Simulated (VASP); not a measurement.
# NbRu (P4/mmm) in VASP: further runs

The runs below take NbRu through single point, with PBEsol.

Program: VASP 6.6.1. These are calculated values, not measurements. Logs are shortened: lines on timing, memory, paths and dates and some standing lists are left out, and cuts for length are marked.

## 1. The cell of the first run

The structure is tetragonal, space group P4/mmm (No. 123). Conventional cell: a = 3.025 Å, b = 3.025 Å, c = 3.184 Å, α = 90.00°, β = 90.00°, γ = 90.00°. Nb (site symmetry 4/mmm) has 8 Ru at 2.67 Å and 6 Nb at 3.02 to 3.18 Å within 3.5 Å. Within 3.5 Å of Ru (site symmetry 4/mmm) lie 8 Nb at 2.67 Å and 6 Ru at 3.02 to 3.18 Å.

## 2. Single point, PBEsol (strain -0.050 along x and y, +0.000 along z)

Input file INCAR:

```
SYSTEM = NbRu
PREC = Accurate
ENCUT = 520
EDIFF = 1E-7
ISMEAR = 0
SIGMA = 0.15
LREAL = .FALSE.
LASPH = .TRUE.
NELM = 60
ALGO = Fast
ISIF = 2
LWAVE = .FALSE.
LCHARG = .FALSE.
GGA = PS
NBANDS = 20
```

Input file KPOINTS:

```
Automatic mesh
0
G
  16 16 16
  0 0 0
```

Input file POSCAR:

```
NbRu
1.0
    3.0248000000      0.0000000000      0.0000000000
    0.0000000000      3.0248000000      0.0000000000
    0.0000000000      0.0000000000      3.1840000000
Nb Ru
1 1
Direct
    0.0000000000      0.0000000000      0.0000000000
    0.5000000000      0.5000000000      0.5000000000
```

Potentials or basis: VASP PAW PBE potentials, release 64 (Nb_sv, Ru_pv).

On the command line:

```bash
$ cat potpaw_PBE.64/Nb_sv/POTCAR potpaw_PBE.64/Ru_pv/POTCAR > POTCAR
$ mpirun -np 1 vasp_std > vasp.out
```

OUTCAR:

```text
SYSTEM = NbRu
   PREC = Accurate
   ENCUT = 520
   EDIFF = 1E-7
   ISMEAR = 0
   LREAL = .FALSE.
   LASPH = .TRUE.
   NELM = 60
   ISIF = 2
   GGA = PS

 ion  position               nearest neighbor table
   1  0.000  0.000  0.000-   2 2.67   2 2.67   2 2.67   2 2.67   2 2.67   2 2.67   2 2.67   2 2.67

   2  0.500  0.500  0.500-   1 2.67   1 2.67   1 2.67   1 2.67   1 2.67   1 2.67   1 2.67   1 2.67

  LATTYP: Found a simple tetragonal cell.
 ALAT       =     3.0248000000
 C/A-ratio  =     1.0526315789

  Lattice vectors:

 A1 = (   3.0248000000,   0.0000000000,   0.0000000000)
 A2 = (   0.0000000000,   3.0248000000,   0.0000000000)
 A3 = (   0.0000000000,   0.0000000000,   3.1840000000)

Analysis of symmetry for initial positions (statically):
=====================================================================
 Subroutine PRICEL returns:
 Original cell was already a primitive cell.

 Routine SETGRP: Setting up the symmetry group for a
 simple tetragonal supercell.

 Subroutine GETGRP returns: Found 16 space group operations
 (whereof 16 operations were pure point group operations)
 out of a pool of 16 trial point group operations.

The static configuration has the point symmetry D_4h.

Analysis of symmetry for dynamics (positions and initial velocities):
=====================================================================
 Subroutine PRICEL returns:
 Original cell was already a primitive cell.

 Routine SETGRP: Setting up the symmetry group for a
 simple tetragonal supercell.

 Subroutine GETGRP returns: Found 16 space group operations
 (whereof 16 operations were pure point group operations)
 out of a pool of 16 trial point group operations.

The dynamic configuration has the point symmetry D_4h.

 Subroutine INISYM returns: Found 16 space group operations
 (whereof 16 operations are pure point group operations),
 and found     1 'primitive' translations

----------------------------------------------------------------------------------------

                                     Primitive cell

  volume of cell :      29.1317

  direct lattice vectors                    reciprocal lattice vectors
     3.024800000  0.000000000  0.000000000     0.330600370  0.000000000  0.000000000
     0.000000000  3.024800000  0.000000000     0.000000000  0.330600370  0.000000000
     0.000000000  0.000000000  3.184000000     0.000000000  0.000000000  0.314070352

  length of vectors
     3.024800000  3.024800000  3.184000000     0.330600370  0.330600370  0.314070352

  position of ions in fractional coordinates (direct lattice)
     0.000000000  0.000000000  0.000000000
     0.500000000  0.500000000  0.500000000

  ion indices of the primitive-cell ions
   primitive index   ion index
                 1           1
                 2           2

----------------------------------------------------------------------------------------

 KPOINTS: Automatic mesh

Automatic generation of k-mesh.
 Grid dimensions read from file:
 generate k-points for:   16   16   16

 Generating k-lattice:

  Cartesian coordinates                     Fractional coordinates (reciprocal lattice)
     0.020662523  0.000000000  0.000000000     0.062500000  0.000000000  0.000000000
     0.000000000  0.020662523  0.000000000     0.000000000  0.062500000  0.000000000
     0.000000000  0.000000000  0.019629397     0.000000000  0.000000000  0.062500000

  Length of vectors
     0.020662523  0.020662523  0.019629397

  Shift w.r.t. Gamma in fractional coordinates (k-lattice)
     0.000000000  0.000000000  0.000000000

 Subroutine IBZKPT returns following result:
 ===========================================

 Found    405 irreducible k-points:

 Following reciprocal coordinates:
            Coordinates               Weight
  0.000000  0.000000  0.000000      1.000000
  0.062500  0.000000  0.000000      4.000000
  0.125000  0.000000  0.000000      4.000000
  0.187500  0.000000  0.000000      4.000000
  0.250000  0.000000  0.000000      4.000000
  0.312500  0.000000  0.000000      4.000000
[... 16 lines left out ...]
  0.437500  0.125000  0.000000      8.000000
  0.500000  0.125000  0.000000      4.000000
 [... further k-points ...]
   k-points           NKPTS =    405   k-points in BZ     NKDIM =    405   number of bands    NBANDS=     20
   number of dos      NEDOS =    301   number of ions     NIONS =      2
   total plane-waves  NPLWV =  13824
   dimension x,y,z NGX =    24 NGY =   24 NGZ =   24
   dimension x,y,z NGXF=    48 NGYF=   48 NGZF=   48
   ions per type =               1   1
   NGX,Y,Z   is equivalent  to a cutoff of  13.19, 13.19, 12.53 a.u.
   NGXF,Y,Z  is equivalent  to a cutoff of  26.38, 26.38, 25.06 a.u.
 SYSTEM =  NbRu
   PREC   = accura    normal or accurate (medium, high low for compatibility)
   ISTART =      0    job   : 0-new  1-cont  2-samecut
   ICHARG =      2    charge: 1-file 2-atom 10-const
   ISPIN  =      1    spin polarized calculation?
   LNONCOLLINEAR =      F non collinear calculations
   LSORBIT =      F    spin-orbit coupling
   LASPH  =      T    aspherical Exc in radial PAW
   ENCUT  =  520.0 eV  38.22 Ry    6.18 a.u.   5.62  5.62  5.92*2*pi/ulx,y,z
   NELM   =     60;   NELMIN=  2; NELMDL= -5     # of ELM steps
   EDIFF  = 0.1E-06   stopping-criterion for ELM
   LREAL  =      F    real-space projection
   EDIFFG = 0.1E-05   stopping-criterion for IOM
   NSW    =      0    number of steps for IOM
   IBRION =     -1    ionic relax: 0-MD 1-quasi-New 2-CG
   NFREE  =      0    steps in history (QN), initial steepest desc. (CG)
   ISIF   =      2    stress and relaxation
   ISYM   =      2    0-nonsym 1-usesym 2-fastsym
   POTIM  = 0.5000    time-step for ionic-motion
   TEBEG  =    0.0;   TEEND  =   0.0 temperature during run
   PSTRESS=    0.0 pullay stress
   NELECT =      27.0000    total number of electrons
   NUPDOWN=      -1.0000    fix difference up-down
   EMIN   =  10.00;   EMAX   =-10.00  energy-range for DOS
   EFERMI =   0.00;   METHOD = LEGACY
   ISMEAR =     0;   SIGMA  =   0.15  broadening in eV -4-tet -1-fermi 0-gaus
   EFERMI_NEDOS =   21; number of points for ismear=-14 and -15
   IALGO  =     68    algorithm
   IMIX   =      4    mixing-type and parameters
     AMIX     =   0.40;   BMIX     =  1.00
     AMIX_MAG =   1.60;   BMIX_MAG =  1.00
  volume/ion in A,a.u.               =      14.57        98.30
  Fermi-wavevector in a.u.,A,eV,Ry     =   1.596151  3.016288 34.663533  2.547698
  Thomas-Fermi vector in A             =   2.693958
   LORBIT       =      0    0 simple, 1 ext, 2 COOP (PROOUT), +10 PAW based schemes
   GGA     = PS    functional components
   LHFCALC =     F    Hartree Fock is set to
   AEXX    =    0.0000 exact exchange contribution
   IVDW    =     0    specifies the selected vdW correction
   LEPSILON=     F    determine dielectric tensor
   LRPA    =     F    only Hartree local field effects (RPA)
 non-spin polarized calculation
 RMM-DIIS sequential band-by-band and
 Gauss-broadening in eV      SIGMA  =   0.15
  energy-cutoff  :      520.00
  volume of cell :       29.13
 maximum number of plane-waves:       804
 NGX is ok and might be reduce to    24
   NGX = 11   NGY = 11   NGZ = 11

 number of electron      27.0000000 magnetization

 Free energy of the ion-electron system (eV)
  ---------------------------------------------------
  ext. energy  EPLUGINS =         0.00000000
  ---------------------------------------------------
  free energy    TOTEN  =       -21.37029094 eV

  energy without entropy =      -21.34347552  energy(sigma->0) =      -21.35688323

 E-fermi :  13.8443     XC(G=0): -13.8175

 val. band max:       13.8427473216   @ k =   0.4375   0.0625   0.0000
 cond. band min:      13.8446358329   @ k =   0.3125   0.3125   0.4375
 fundamental gap:      0.0018885112
 Fermi energy:        13.8442862576

 k-point     1 :       0.0000    0.0000    0.0000
  band No.  band energies     occupation
      1     -41.4933      2.00000
      2     -29.3053      2.00000
      3     -29.2776      2.00000
      4     -29.2776      2.00000
      5     -17.4151      2.00000
      6     -17.3129      2.00000
[... 12 lines left out ...]
     19      22.0014      0.00000
     20      23.3689      0.00000

 k-point     2 :       0.0625    0.0000    0.0000
  band No.  band energies     occupation
      1     -41.4915      2.00000
      2     -29.3041      2.00000
      3     -29.2834      2.00000
      4     -29.2766      2.00000
      5     -17.4150      2.00000
      6     -17.3388      2.00000
[... 12 lines left out ...]
     19      22.4515      0.00000
     20      23.0964      0.00000

 k-point     3 :       0.1250    0.0000    0.0000
  band No.  band energies     occupation
      1     -41.4863      2.00000
      2     -29.3009      2.00000
      3     -29.3000      2.00000
      4     -29.2738      2.00000
      5     -17.4147      2.00000
      6     -17.4120      2.00000
[... 12 lines left out ...]
     19      22.3855      0.00000
     20      23.5150      0.00000

 k-point     4 :       0.1875    0.0000    0.0000
  band No.  band energies     occupation
      1     -41.4784      2.00000
      2     -29.3248      2.00000
      3     -29.2961      2.00000
      4     -29.2696      2.00000
      5     -17.5202      2.00000
      6     -17.4143      2.00000
[... 12 lines left out ...]
     19      21.4497      0.00000
     20      24.8566      0.00000

 k-point     5 :       0.2500    0.0000    0.0000
  band No.  band energies     occupation
      1     -41.4692      2.00000
      2     -29.3537      2.00000
      3     -29.2904      2.00000
      4     -29.2648      2.00000
      5     -17.6456      2.00000
      6     -17.4138      2.00000
[... 12 lines left out ...]
     19      20.4888      0.00000
     20      26.3411      0.00000
[... 353 lines left out ...]
      6     -17.4058      2.00000
[... 12 lines left out ...]
     19      20.3081      0.00000
     20      27.2095      0.00000

 k-point    22 :       0.3750    0.1250    0.0000
  band No.  band energies     occupation
      1     -41.4429      2.00000
      2     -29.4096      2.00000
      3     -29.2843      2.00000
      4     -29.2768      2.00000
      5     -17.8519      2.00000
      6     -17.4037      2.00000
[... 12 lines left out ...]
     19      19.5622      0.00000
     20      27.2949      0.00000

 k-point    23 :       0.4375    0.1250    0.0000
  band No.  band energies     occupation
      1     -41.4374      2.00000
      2     -29.4263      2.00000
      3     -29.2826      2.00000
      4     -29.2738      2.00000
      5     -17.9172      2.00000
      6     -17.4024      2.00000
[... 12 lines left out ...]
     19      19.1655      0.00000
     20      24.2291      0.00000

 k-point    24 :       0.5000    0.1250    0.0000
  band No.  band energies     occupation
      1     -41.4354      2.00000
      2     -29.4322      2.00000
      3     -29.2820      2.00000
      4     -29.2727      2.00000
      5     -17.9400      2.00000
      6     -17.4019      2.00000
[... 12 lines left out ...]
     19      19.0620      0.00000
     20      24.1217      0.00000

 [... further k-points ...]

------------------------ aborting loop because EDIFF is reached ----------------------------------------

  FORCE on cell =-STRESS in cart. coord.  units (eV):
  Direction    XX          YY          ZZ          XY          YZ          ZX
  --------------------------------------------------------------------------------------
  -------------------------------------------------------------------------------------
  Total        2.7930843      2.7930843      3.8225559      0.0000000      0.0000000      0.0000000
  in kB      153.6130935    153.6130935    210.2316210      0.0000000      0.0000000      0.0000000
  external PRESSURE =     172.4859360 kB  Pullay stress =       0.0000000 kB

 VOLUME and BASIS-vectors are now :
 -----------------------------------------------------------------------------
  energy-cutoff  :      520.00
  volume of cell :       29.13
      direct lattice vectors                 reciprocal lattice vectors
     3.024800000  0.000000000  0.000000000     0.330600370  0.000000000  0.000000000
     0.000000000  3.024800000  0.000000000     0.000000000  0.330600370  0.000000000
     0.000000000  0.000000000  3.184000000     0.000000000  0.000000000  0.314070352

 POSITION                                       TOTAL-FORCE (eV/Angst)
 -----------------------------------------------------------------------------------
      0.00000      0.00000      0.00000         0.000000      0.000000      0.000000
      1.51240      1.51240      1.59200         0.000000      0.000000      0.000000
 -----------------------------------------------------------------------------------
    total drift:                                0.000000      0.000000     -0.000000

  FREE ENERGIE OF THE ION-ELECTRON SYSTEM (eV)
  ---------------------------------------------------
  free  energy   TOTEN  =       -21.3702909413 eV

  energy  without entropy=      -21.3434755218  energy(sigma->0) =      -21.35688323
```

It took 2 min on 1 thread of Intel Xeon 6975P-C (Granite Rapids), shared host; peak memory 0.33 GiB.

Results:

```
Free energy            : -21.3703 eV
Pressure               : 17.2 GPa
Band gap on the k mesh : zero (an odd number of electrons rules out a gap without spin polarisation)
```

Stress tensor (GPa, compression positive):
```
15.36  0.00  0.00
 0.00 15.36  0.00
 0.00  0.00 21.02
```

Caveat: the cell differs from its parent crystal (strain -0.050 along x and y, +0.000 along z); the cell stands under pressure; the PAW data sets were made with another functional, which shifts forces and pressure a little.

## 3. Single point, PBEsol (strain -0.025 along x and y, -0.050 along z)

Input file INCAR:

```
SYSTEM = NbRu
PREC = Accurate
ENCUT = 520
EDIFF = 1E-6
ISMEAR = 0
SIGMA = 0.15
LREAL = .False.
LASPH = .True.
NELM = 100
ALGO = Fast
ISIF = 2
LWAVE = .False.
LCHARG = .False.
GGA = PS
NBANDS = 20
```

Input file KPOINTS:

```
regular mesh
0
Gamma
  16 16 16
  0 0 0
```

Input file POSCAR:

```
NbRu
1.0
    3.1044000000      0.0000000000      0.0000000000
    0.0000000000      3.1044000000      0.0000000000
    0.0000000000      0.0000000000      3.0248000000
Nb Ru
1 1
Direct
    0.0000000000      0.0000000000      0.0000000000
    0.5000000000      0.5000000000      0.5000000000
```

Potentials or basis: VASP PAW PBE potentials, release 64 (Nb_sv, Ru_pv).

On the command line:

```bash
$ cat potpaw_PBE.64/Nb_sv/POTCAR potpaw_PBE.64/Ru_pv/POTCAR > POTCAR
$ mpirun -np 1 vasp_std > vasp.out
```

OUTCAR:

```text
SYSTEM = NbRu
   PREC = Accurate
   ENCUT = 520
   EDIFF = 1E-6
   ISMEAR = 0
   LREAL = .False.
   LASPH = .True.
   NELM = 100
   ISIF = 2
   GGA = PS

 ion  position               nearest neighbor table
   1  0.000  0.000  0.000-   2 2.67   2 2.67   2 2.67   2 2.67   2 2.67   2 2.67   2 2.67   2 2.67

   2  0.500  0.500  0.500-   1 2.67   1 2.67   1 2.67   1 2.67   1 2.67   1 2.67   1 2.67   1 2.67

  LATTYP: Found a simple tetragonal cell.
 ALAT       =     3.1044000000
 C/A-ratio  =     0.9743589744

  Lattice vectors:

 A1 = (   3.1044000000,   0.0000000000,   0.0000000000)
 A2 = (   0.0000000000,   3.1044000000,   0.0000000000)
 A3 = (   0.0000000000,   0.0000000000,   3.0248000000)

Analysis of symmetry for initial positions (statically):
=====================================================================
 Subroutine PRICEL returns:
 Original cell was already a primitive cell.

 Routine SETGRP: Setting up the symmetry group for a
 simple tetragonal supercell.

 Subroutine GETGRP returns: Found 16 space group operations
 (whereof 16 operations were pure point group operations)
 out of a pool of 16 trial point group operations.

The static configuration has the point symmetry D_4h.
[... 160 lines left out ...]

  energy without entropy =      -21.32175290  energy(sigma->0) =      -21.33767018

 E-fermi :  13.8859     XC(G=0): -13.8137

 val. band max:       13.8803809201   @ k =   0.3750   0.1875   0.0625
 cond. band min:      13.8866903252   @ k =   0.4375   0.4375   0.5000
 fundamental gap:      0.0063094051
 Fermi energy:        13.8859204882

 k-point     1 :       0.0000    0.0000    0.0000
  band No.  band energies     occupation
      1     -41.4893      2.00000
      2     -29.3164      2.00000
      3     -29.3164      2.00000
      4     -29.2885      2.00000
      5     -17.3685      2.00000
      6     -17.3685      2.00000
[... 541 lines left out ...]
     19      18.4583      0.00000
     20      24.1109      0.00000

 [... further k-points ...]

------------------------ aborting loop because EDIFF is reached ----------------------------------------

  FORCE on cell =-STRESS in cart. coord.  units (eV):
  Direction    XX          YY          ZZ          XY          YZ          ZX
  --------------------------------------------------------------------------------------
  -------------------------------------------------------------------------------------
  Total        3.2431846      3.2431846      2.7726374      0.0000000      0.0000000      0.0000000
  in kB      178.2502844    178.2502844    152.3883082      0.0000000      0.0000000      0.0000000
  external PRESSURE =     169.6296257 kB  Pullay stress =       0.0000000 kB

 VOLUME and BASIS-vectors are now :
 -----------------------------------------------------------------------------
  energy-cutoff  :      520.00
  volume of cell :       29.15
      direct lattice vectors                 reciprocal lattice vectors
     3.104400000  0.000000000  0.000000000     0.322123438  0.000000000  0.000000000
     0.000000000  3.104400000  0.000000000     0.000000000  0.322123438  0.000000000
     0.000000000  0.000000000  3.024800000     0.000000000  0.000000000  0.330600370

 POSITION                                       TOTAL-FORCE (eV/Angst)
 -----------------------------------------------------------------------------------
      0.00000      0.00000      0.00000         0.000000      0.000000      0.000000
      1.55220      1.55220      1.51240         0.000000      0.000000      0.000000
 -----------------------------------------------------------------------------------
    total drift:                                0.000000      0.000000     -0.000000

  FREE ENERGIE OF THE ION-ELECTRON SYSTEM (eV)
  ---------------------------------------------------
  free  energy   TOTEN  =       -21.3535874574 eV

  energy  without entropy=      -21.3217528963  energy(sigma->0) =      -21.33767018
```

Run time: 99 s. Hardware: 1 thread of Intel Xeon 6975P-C (Granite Rapids), shared host; peak memory 0.33 GiB.

What came out:

```
Free energy            : -21.3536 eV
Pressure               : 17.0 GPa
Band gap on the k mesh : zero (an odd number of electrons rules out a gap without spin polarisation)
```

Levels at points of the mesh, in eV from the Fermi level:
| k point | band 11 | band 12 | band 13 | band 14 | band 15 | band 16 |
| --- | --- | --- | --- | --- | --- | --- |
| (0.00, 0.00, 0.00) | -2.74 | -2.47 | -2.47 | 0.73 | 1.13 | 3.90 |
| (0.50, 0.00, 0.00) | -2.80 | -2.46 | -2.31 | -1.39 | -0.37 | -0.09 |
| (0.50, 0.50, 0.00) | -4.24 | -0.33 | -0.07 | 1.19 | 1.19 | 1.23 |
| (0.00, 0.00, 0.50) | -2.67 | -2.53 | -2.53 | -1.51 | -0.47 | -0.47 |
| (0.50, 0.00, 0.50) | -4.55 | -0.25 | 0.35 | 1.38 | 1.44 | 1.66 |
| (0.50, 0.50, 0.50) | -3.26 | -3.26 | -3.07 | -0.22 | -0.06 | 3.73 |

Caveat: the cell differs from its parent crystal (strain -0.025 along x and y, -0.050 along z); the cell stands under pressure; the PAW data sets were made with another functional, which shifts forces and pressure a little.

(Continued in part 2 of 2.)
